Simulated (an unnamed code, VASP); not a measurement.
**Si2Ni in two plane-wave programs**

One calculation is typed for both programs; each brings its own data sets. How far apart do they land? The cell is taken from a series of runs on this material, whose earlier steps may have relaxed, scaled, displaced or heated it; both programs get it as it stands.

Main program and level: unnamed code; plane waves, with VASP 6.6.1 beside it; PBEsol.

## Step 1: The starting structure

Symmetry: I4/mmm, No. 139, tetragonal system. Conventional cell: a = 3.697 Å, b = 3.697 Å, c = 5.619 Å, α = 90.00°, β = 90.00°, γ = 90.00°. Si has 4 Ni at 2.32 Å nearest. Nearest to Ni lie 8 Si at 2.32 Å. Farther neighbours are not listed.

Structure file:

```cif
data_structure
_symmetry_space_group_name_H-M 'I4/mmm'
_symmetry_Int_Tables_number 139
_cell_length_a 3.6967
_cell_length_b 3.6967
_cell_length_c 5.6190
_cell_angle_alpha 90.000
_cell_angle_beta 90.000
_cell_angle_gamma 90.000
_cell_volume 76.79
loop_
_atom_site_label
_atom_site_type_symbol
_atom_site_symmetry_multiplicity
_atom_site_Wyckoff_symbol
_atom_site_fract_x
_atom_site_fract_y
_atom_site_fract_z
_atom_site_occupancy
Si1 Si 4 d 0.00000 0.50000 0.25000 1
Ni1 Ni 2 a 0.00000 0.00000 0.00000 1
```

## Step 2: VASP: zone-centre phonons, PBEsol

Second derivatives magnify differences that forces hide, and they need a tight electronic threshold.

Lines of VASP's logs that name or quote its potential files are left out.

The input, INCAR:

```
SYSTEM = Si2Ni
PREC = Accurate
ENCUT = 600
EDIFF = 1E-08
NELM = 120
ISMEAR = 1
SIGMA = 0.2
LREAL = .FALSE.
ALGO = Normal
GGA = PS
NBANDS = 15
LASPH = .TRUE.
LORBIT = 11
LWAVE = .FALSE.
LCHARG = .FALSE.
ISIF = 2
IBRION = 8
GGA_COMPAT = .FALSE.
KPAR = 2
```

The input, POSCAR:

```
Si2Ni
1.0
    0.0000000000      2.6139498867      2.8094941650
    2.6139498867      0.0000000000      2.8094941650
    2.6139498867      2.6139498867      0.0000000000
Si Ni
2 1
Direct
    0.2500000000      0.2500000000      0.2500000000
    0.7500000000      0.7500000000      0.7500000000
    0.0000000000      0.0000000000      0.0000000000
```

The input, KPOINTS:

```
Automatic mesh
0
Gamma
16 16 16
0 0 0
```

Potentials, in the order of the species: Si and Ni (PBE family, release 64).

Command:

```console
mpirun -np 2 vasp_std
```

Numbers of over 12 decimals in the logs are rounded to 6 here.

The log of the run:

```text
[banner, memory and clock lines left out]
running    2 mpi-ranks, on    1 nodes
 distrk:  each k-point on    1 cores,    2 groups
 distr:  one band on    1 cores,    1 groups

 POSCAR found type information on POSCAR SiNi
 POSCAR found :  2 types and       3 ions
|                                                                             |
|               ----> ADVICE to this user running VASP <----                  |
|                                                                             |
|     You enforced a specific xc type in the INCAR file but a different       |
|     [... a line on the potential file left out ...]
|     I HOPE YOU KNOW WHAT YOU ARE DOING!                                     |
|                                                                             |

 LDA part: xc-table for (Slater+PW92), standard interpolation
 POSCAR, INCAR and KPOINTS ok, starting setup
 FFT: planning ... GRIDC
 FFT: planning ... GRID_SOFT
 FFT: planning ... GRID
 WAVECAR not read
 entering main loop
       N       E                     dE             d eps       ncg     rms          rms(c)
DAV:   1     0.711288115261E+02    0.71129E+02   -0.86345E+03 10478   0.138E+03
DAV:   2    -0.172060135532E+02   -0.88335E+02   -0.81481E+02 11198   0.242E+02
DAV:   3    -0.211868736337E+02   -0.39809E+01   -0.38979E+01 13909   0.555E+01
DAV:   4    -0.212538291322E+02   -0.66955E-01   -0.66845E-01 12293   0.670E+00
DAV:   5    -0.212555445386E+02   -0.17154E-02   -0.17147E-02 14173   0.115E+00    0.175E+01
DAV:   6    -0.261170545501E+02   -0.48615E+01   -0.47749E+01 11346   0.168E+02    0.256E+01
DAV:   7    -0.190909038744E+02    0.70262E+01   -0.14399E+01 13180   0.104E+02    0.406E+00
DAV:   8    -0.190001157439E+02    0.90788E-01   -0.19823E+00 15454   0.225E+01    0.273E+00
DAV:   9    -0.189497774464E+02    0.50338E-01   -0.26954E-01 13235   0.980E+00    0.661E-01
DAV:  10    -0.189475371701E+02    0.22403E-02   -0.98097E-03 15239   0.199E+00    0.299E-01
DAV:  11    -0.189473677688E+02    0.16940E-03   -0.94852E-04 16332   0.334E-01    0.541E-02
DAV:  12    -0.189473848783E+02   -0.17109E-04   -0.42303E-05 13262   0.915E-02    0.241E-02
DAV:  13    -0.189473797607E+02    0.51176E-05   -0.14124E-05 14044   0.968E-02    0.533E-03
DAV:  14    -0.189473797551E+02    0.56311E-08   -0.13580E-06 12255   0.845E-03    0.309E-03
DAV:  15    -0.189473797531E+02    0.19636E-08   -0.23957E-07 14609   0.117E-02    0.384E-04
DAV:  16    -0.189473797853E+02   -0.32162E-07   -0.27666E-08 10868   0.115E-03    0.235E-04
DAV:  17    -0.189473797878E+02   -0.25896E-08   -0.19775E-10  7160   0.196E-04
   1 F= -.18947380E+02 E0= -.18947414E+02  d E =0.102969E-03
 Linear response reoptimize wavefunctions to high precision
DAV:   1    -0.189473797960E+02   -0.81347E-08   -0.32857E-10  7706   0.462E-04
DAV:   2    -0.189473797960E+02   -0.25011E-10   -0.15501E-10  6264   0.104E-04
 Linear response DOF=           4
 Linear response progress:
  Degree of freedom:   1/  4
       N       E                     dE             d eps       ncg     rms          rms(c)
RMM:   1    -0.201866207521E-01   -0.20187E-01    0.35335E-02 83757   0.122E+00
RMM:   2    -0.178041768949E-01    0.23824E-02   -0.11861E-03 48845   0.534E-01    0.994E-02
RMM:   3    -0.179696639774E-01   -0.16549E-03   -0.42995E-04 55472   0.149E-01    0.532E-02
RMM:   4    -0.181322997858E-01   -0.16264E-03   -0.65463E-05 52958   0.581E-02    0.875E-03
RMM:   5    -0.181218801999E-01    0.10420E-04   -0.41044E-06 57597   0.153E-02    0.480E-03
RMM:   6    -0.181128411883E-01    0.90390E-05   -0.47336E-07 58238   0.495E-03    0.863E-04
RMM:   7    -0.181153141062E-01   -0.24729E-05    0.19033E-08 53440   0.230E-03    0.788E-04
RMM:   8    -0.181166925422E-01   -0.13784E-05   -0.36220E-08 53018   0.124E-03    0.359E-04
RMM:   9    -0.181156113448E-01    0.10812E-05   -0.69396E-09 58343   0.397E-04    0.596E-05
RMM:  10    -0.181155059478E-01    0.10540E-06   -0.79187E-10 60648   0.114E-04    0.167E-05
RMM:  11    -0.181154691781E-01    0.36770E-07   -0.13250E-09 59679   0.377E-05    0.709E-06
RMM:  12    -0.181154727335E-01   -0.35554E-08   -0.16730E-09 60304   0.144E-05    0.197E-06
 first order change of Fermi-energy  -0.15452E-04
 force on displaced ion       1 direction 1 :  -9.661  -0.000   0.000
 Linear response progress:
  Degree of freedom:   2/  4
       N       E                     dE             d eps       ncg     rms          rms(c)
RMM:   1    -0.202452785050E-01   -0.20245E-01    0.24264E-02 45175   0.124E+00
RMM:   2    -0.175531820950E-01    0.26921E-02   -0.96009E-04 28034   0.541E-01    0.881E-02
RMM:   3    -0.177402247192E-01   -0.18704E-03   -0.45697E-04 31420   0.154E-01    0.491E-02
RMM:   4    -0.178825002363E-01   -0.14228E-03   -0.59767E-05 29398   0.588E-02    0.771E-03
RMM:   5    -0.178718869222E-01    0.10613E-04   -0.41243E-06 32274   0.158E-02    0.491E-03
RMM:   6    -0.178553988084E-01    0.16488E-04   -0.99595E-07 30017   0.828E-03    0.260E-03
RMM:   7    -0.178558855071E-01   -0.48670E-06   -0.22492E-08 28003   0.525E-03    0.520E-04
RMM:   8    -0.178594504169E-01   -0.35649E-05   -0.56840E-08 32309   0.145E-03    0.374E-04
RMM:   9    -0.178586410817E-01    0.80934E-06   -0.64439E-09 32855   0.481E-04    0.656E-05
RMM:  10    -0.178584967895E-01    0.14429E-06    0.42655E-09 33685   0.187E-04    0.265E-05
RMM:  11    -0.178584689520E-01    0.27838E-07    0.40279E-10 32833   0.612E-05    0.809E-06
RMM:  12    -0.178584838499E-01   -0.14898E-07    0.68813E-11 34030   0.200E-05    0.320E-06
RMM:  13    -0.178584775984E-01    0.62515E-08    0.62651E-10 33358   0.782E-06    0.787E-07
 first order change of Fermi-energy  -0.97071E-04
 force on displaced ion       1 direction 3 :  -0.000  -0.000  -7.581
 Linear response progress:
  Degree of freedom:   3/  4
       N       E                     dE             d eps       ncg     rms          rms(c)
RMM:   1    -0.191579725960E+00   -0.19158E+00   -0.10771E-01 29173   0.255E+00
RMM:   2    -0.187951649094E+00    0.36281E-02   -0.23896E-03 26462   0.616E-01    0.206E-01
RMM:   3    -0.187777887963E+00    0.17376E-03   -0.32368E-04 29376   0.138E-01    0.122E-01
RMM:   4    -0.188419453293E+00   -0.64157E-03   -0.38148E-04 31147   0.138E-01    0.759E-03
RMM:   5    -0.188374253508E+00    0.45200E-04   -0.63692E-06 32087   0.253E-02    0.440E-03
RMM:   6    -0.188357530424E+00    0.16723E-04   -0.57768E-07 32382   0.571E-03    0.102E-03
RMM:   7    -0.188349216581E+00    0.83138E-05   -0.51681E-08 30476   0.203E-03    0.598E-04
RMM:   8    -0.188346500982E+00    0.27156E-05   -0.42409E-11 29065   0.108E-03    0.215E-04
RMM:   9    -0.188344433255E+00    0.20677E-05   -0.17599E-09 33160   0.359E-04    0.303E-05
RMM:  10    -0.188344168509E+00    0.26475E-06    0.22922E-10 33790   0.774E-05    0.140E-05
RMM:  11    -0.188344125872E+00    0.42637E-07   -0.10160E-09 33752   0.278E-05    0.348E-06
RMM:  12    -0.188344108710E+00    0.17162E-07   -0.11326E-09 34427   0.109E-05    0.116E-06
RMM:  13    -0.188344111301E+00   -0.25910E-08   -0.15594E-10 32165   0.667E-06    0.304E-07
 first order change of Fermi-energy  -0.28117E-04
 force on displaced ion       3 direction 1 : -10.661   0.000   0.000
 Linear response progress:
  Degree of freedom:   4/  4
       N       E                     dE             d eps       ncg     rms          rms(c)
RMM:   1    -0.193145089861E+00   -0.19315E+00   -0.11400E-01 16473   0.257E+00
RMM:   2    -0.188393524535E+00    0.47516E-02   -0.25712E-03 14900   0.638E-01    0.207E-01
RMM:   3    -0.188199156888E+00    0.19437E-03   -0.34969E-04 16576   0.142E-01    0.122E-01
RMM:   4    -0.188778795031E+00   -0.57964E-03   -0.38459E-04 17505   0.137E-01    0.800E-03
RMM:   5    -0.188739578493E+00    0.39217E-04   -0.69567E-06 17820   0.259E-02    0.473E-03
RMM:   6    -0.188735096831E+00    0.44817E-05   -0.66432E-07 16110   0.946E-03    0.375E-03
RMM:   7    -0.188727765153E+00    0.73317E-05   -0.30770E-07 16721   0.631E-03    0.725E-04
RMM:   8    -0.188720740600E+00    0.70246E-05   -0.42780E-08 18543   0.151E-03    0.277E-04
RMM:   9    -0.188718443259E+00    0.22973E-05   -0.19433E-09 17833   0.434E-04    0.487E-05
RMM:  10    -0.188718211496E+00    0.23176E-06   -0.36868E-10 18860   0.122E-04    0.242E-05
RMM:  11    -0.188718031862E+00    0.17963E-06   -0.66722E-11 19147   0.387E-05    0.780E-06
RMM:  12    -0.188717971025E+00    0.60837E-07    0.13013E-10 19010   0.146E-05    0.237E-06
RMM:  13    -0.188717958651E+00    0.12374E-07   -0.31065E-10 19192   0.761E-06    0.688E-07
RMM:  14    -0.188717965103E+00   -0.64522E-08   -0.24105E-10 14292   0.408E-06    0.184E-07
 first order change of Fermi-energy  -0.32361E-03
 force on displaced ion       3 direction 3 :   0.000   0.000 -11.468
 Linear response finished
```

Parts of OUTCAR (step 2):

```text
ion  position               nearest neighbor table
   1  0.250  0.250  0.250-   3 2.32   3 2.32   3 2.32   3 2.32   2 2.61   2 2.61   2 2.61   2 2.61
                             2 2.81   2 2.81
   2  0.750  0.750  0.750-   3 2.32   3 2.32   3 2.32   3 2.32   1 2.61   1 2.61   1 2.61   1 2.61
                             1 2.81   1 2.81
   3  0.000  0.000  0.000-   2 2.32   2 2.32   2 2.32   1 2.32   2 2.32   1 2.32   1 2.32   1 2.32

  LATTYP: Found a body centered tetragonal cell.
 ALAT       =     3.6966833811
 C/A-ratio  =     1.5200080047

 Subroutine GETGRP returns: Found 16 space group operations
 (whereof 16 operations were pure point group operations)

The static configuration has the point symmetry D_4h.

 Found    349 irreducible k-points:

   k-points           NKPTS =    349   k-points in BZ     NKDIM =    349   number of bands    NBANDS=     15

   dimension x,y,z NGX =    32 NGY =   32 NGZ =   30
   dimension x,y,z NGXF=    64 NGYF=   64 NGZF=   60

   ENCUT  =  600.0 eV  44.10 Ry    6.64 a.u.   7.66  7.66  7.38*2*pi/ulx,y,z

   NELECT =      18.0000    total number of electrons

 k-points in reciprocal lattice and weights: Automatic mesh
   0.00000000  0.00000000  0.00000000       0.000
   0.06250000  0.00000000  0.00000000       0.002
   0.12500000  0.00000000  0.00000000       0.002
   0.18750000  0.00000000  0.00000000       0.002
   0.25000000  0.00000000  0.00000000       0.002
   0.31250000 -0.00000000  0.00000000       0.002
   0.37500000  0.00000000  0.00000000       0.002
   0.43750000  0.00000000  0.00000000       0.002
   0.50000000  0.00000000  0.00000000       0.001
[...]
-0.31250000  0.18750000  0.50000000       0.001
  -0.25000000  0.25000000  0.50000000       0.000

 average (electrostatic) potential at core
       1 -79.2404       2 -79.2404       3 -81.8264

  Total        1.1959657      1.1959657      0.0369901      0.0000000     -0.0000000     -0.0000000
  in kB       49.9087466     49.9087466      1.5436323      0.0000000     -0.0000000     -0.0000000
  external PRESSURE =      33.7870418 kB  Pullay stress =       0.0000000 kB

  energy-cutoff  :      600.00
  volume of cell :       38.39
      direct lattice vectors                 reciprocal lattice vectors
     0.000000000  2.613949887  2.809494165    -0.191281402  0.191281402  0.177967980
     2.613949887  0.000000000  2.809494165     0.191281402 -0.191281402  0.177967980
     2.613949887  2.613949887  0.000000000     0.191281402  0.191281402 -0.177967980

 POSITION                                       TOTAL-FORCE (eV/Angst)
 -----------------------------------------------------------------------------------
      1.30697      1.30697      1.40475        -0.000000     -0.000000      0.000000
      3.92092      3.92092      4.21424        -0.000000     -0.000000     -0.000000
      0.00000      0.00000      0.00000         0.000000      0.000000     -0.000000
 -----------------------------------------------------------------------------------
    total drift:                                0.000000     -0.000000      0.000000

 Eigenvectors and eigenvalues of the dynamical matrix
 ----------------------------------------------------

   1 f  =   11.035468 THz    69.337891 2PiTHz  368.103594 cm-1    45.639008 meV
             X         Y         Z           dx          dy          dz
      1.306975  1.306975  1.404747     0.445937   -0.548762   -0.000000
      3.920925  3.920925  4.214241    -0.445937    0.548762    0.000000
      0.000000  0.000000  0.000000    -0.000000   -0.000000    0.000000

   2 f  =   11.035468 THz    69.337891 2PiTHz  368.103594 cm-1    45.639008 meV
             X         Y         Z           dx          dy          dz
      1.306975  1.306975  1.404747    -0.548762   -0.445937    0.000000
      3.920925  3.920925  4.214241     0.548762    0.445937   -0.000000
      0.000000  0.000000  0.000000     0.000000    0.000000    0.000000

   3 f  =    9.880880 THz    62.083397 2PiTHz  329.590665 cm-1    40.864016 meV
             X         Y         Z           dx          dy          dz
      1.306975  1.306975  1.404747     0.000000    0.000000   -0.505402
      3.920925  3.920925  4.214241     0.000000    0.000000   -0.505402
      0.000000  0.000000  0.000000    -0.000000   -0.000000    0.699384

   4 f  =    9.526649 THz    59.857703 2PiTHz  317.774817 cm-1    39.399038 meV
             X         Y         Z           dx          dy          dz
      1.306975  1.306975  1.404747     0.000000    0.505379    0.000000
      3.920925  3.920925  4.214241     0.000000    0.505379   -0.000000
      0.000000  0.000000  0.000000    -0.000000   -0.699417   -0.000000

   5 f  =    9.526649 THz    59.857703 2PiTHz  317.774817 cm-1    39.399038 meV
             X         Y         Z           dx          dy          dz
      1.306975  1.306975  1.404747    -0.505379    0.000000   -0.000000
      3.920925  3.920925  4.214241    -0.505379    0.000000    0.000000
      0.000000  0.000000  0.000000     0.699417   -0.000000   -0.000000

   6 f  =    9.059292 THz    56.921207 2PiTHz  302.185438 cm-1    37.466202 meV
             X         Y         Z           dx          dy          dz
      1.306975  1.306975  1.404747     0.000000   -0.000000    0.707107
      3.920925  3.920925  4.214241    -0.000000   -0.000000   -0.707107
      0.000000  0.000000  0.000000     0.000000    0.000000    0.000000

   7 f/i=    0.001066 THz     0.006701 2PiTHz    0.035573 cm-1     0.004411 meV
             X         Y         Z           dx          dy          dz
      1.306975  1.306975  1.404747    -0.000000    0.000000    0.494539
      3.920925  3.920925  4.214241    -0.000000    0.000000    0.494539
      0.000000  0.000000  0.000000    -0.000000    0.000000    0.714746

   8 f/i=    0.001473 THz     0.009252 2PiTHz    0.049118 cm-1     0.006090 meV
             X         Y         Z           dx          dy          dz
      1.306975  1.306975  1.404747    -0.042494    0.492734   -0.000000
      3.920925  3.920925  4.214241    -0.042494    0.492734   -0.000000
      0.000000  0.000000  0.000000    -0.061410    0.712070   -0.000000

   9 f/i=    0.001473 THz     0.009252 2PiTHz    0.049118 cm-1     0.006090 meV
             X         Y         Z           dx          dy          dz
      1.306975  1.306975  1.404747    -0.492734   -0.042494    0.000000
      3.920925  3.920925  4.214241    -0.492734   -0.042494    0.000000
      0.000000  0.000000  0.000000    -0.712070   -0.061410    0.000000

 ELASTIC MODULI CONTR FROM IONIC RELAXATION (kBar)
 Direction    XX          YY          ZZ          XY          YZ          ZX
 --------------------------------------------------------------------------------
 XX          -0.0000      0.0000      0.0000      0.0000      0.0000     -0.0000
 YY           0.0000     -0.0000      0.0000     -0.0000     -0.0000      0.0000
 ZZ           0.0000      0.0000      0.0000      0.0000      0.0000      0.0000
 XY           0.0000     -0.0000      0.0000   -406.3150     -0.0000      0.0000
 YZ           0.0000     -0.0000      0.0000     -0.0000   -425.8585     -0.0000
 ZX          -0.0000      0.0000      0.0000      0.0000     -0.0000   -411.3302
 --------------------------------------------------------------------------------
```

This run has no spin polarisation, so a moment on Ni, if there is one, isn't seen.

(Continued in part 2 of 2.)

[Lines on the potential files, build, host, timing and source positions are cut from VASP's logs without a mark.]

[Logs are printed without paths, hosts, clocks, repeated set-up lines and the standing remarks that a program may print on its own settings, such as how far it seeks lower states.]

[Hosts, paths, dates, database ids (printed as entryN), source tags and the programs' standing remarks are cut or masked in the printed files.]

[VASP runs that did not converge can be left out without a line of their own.]
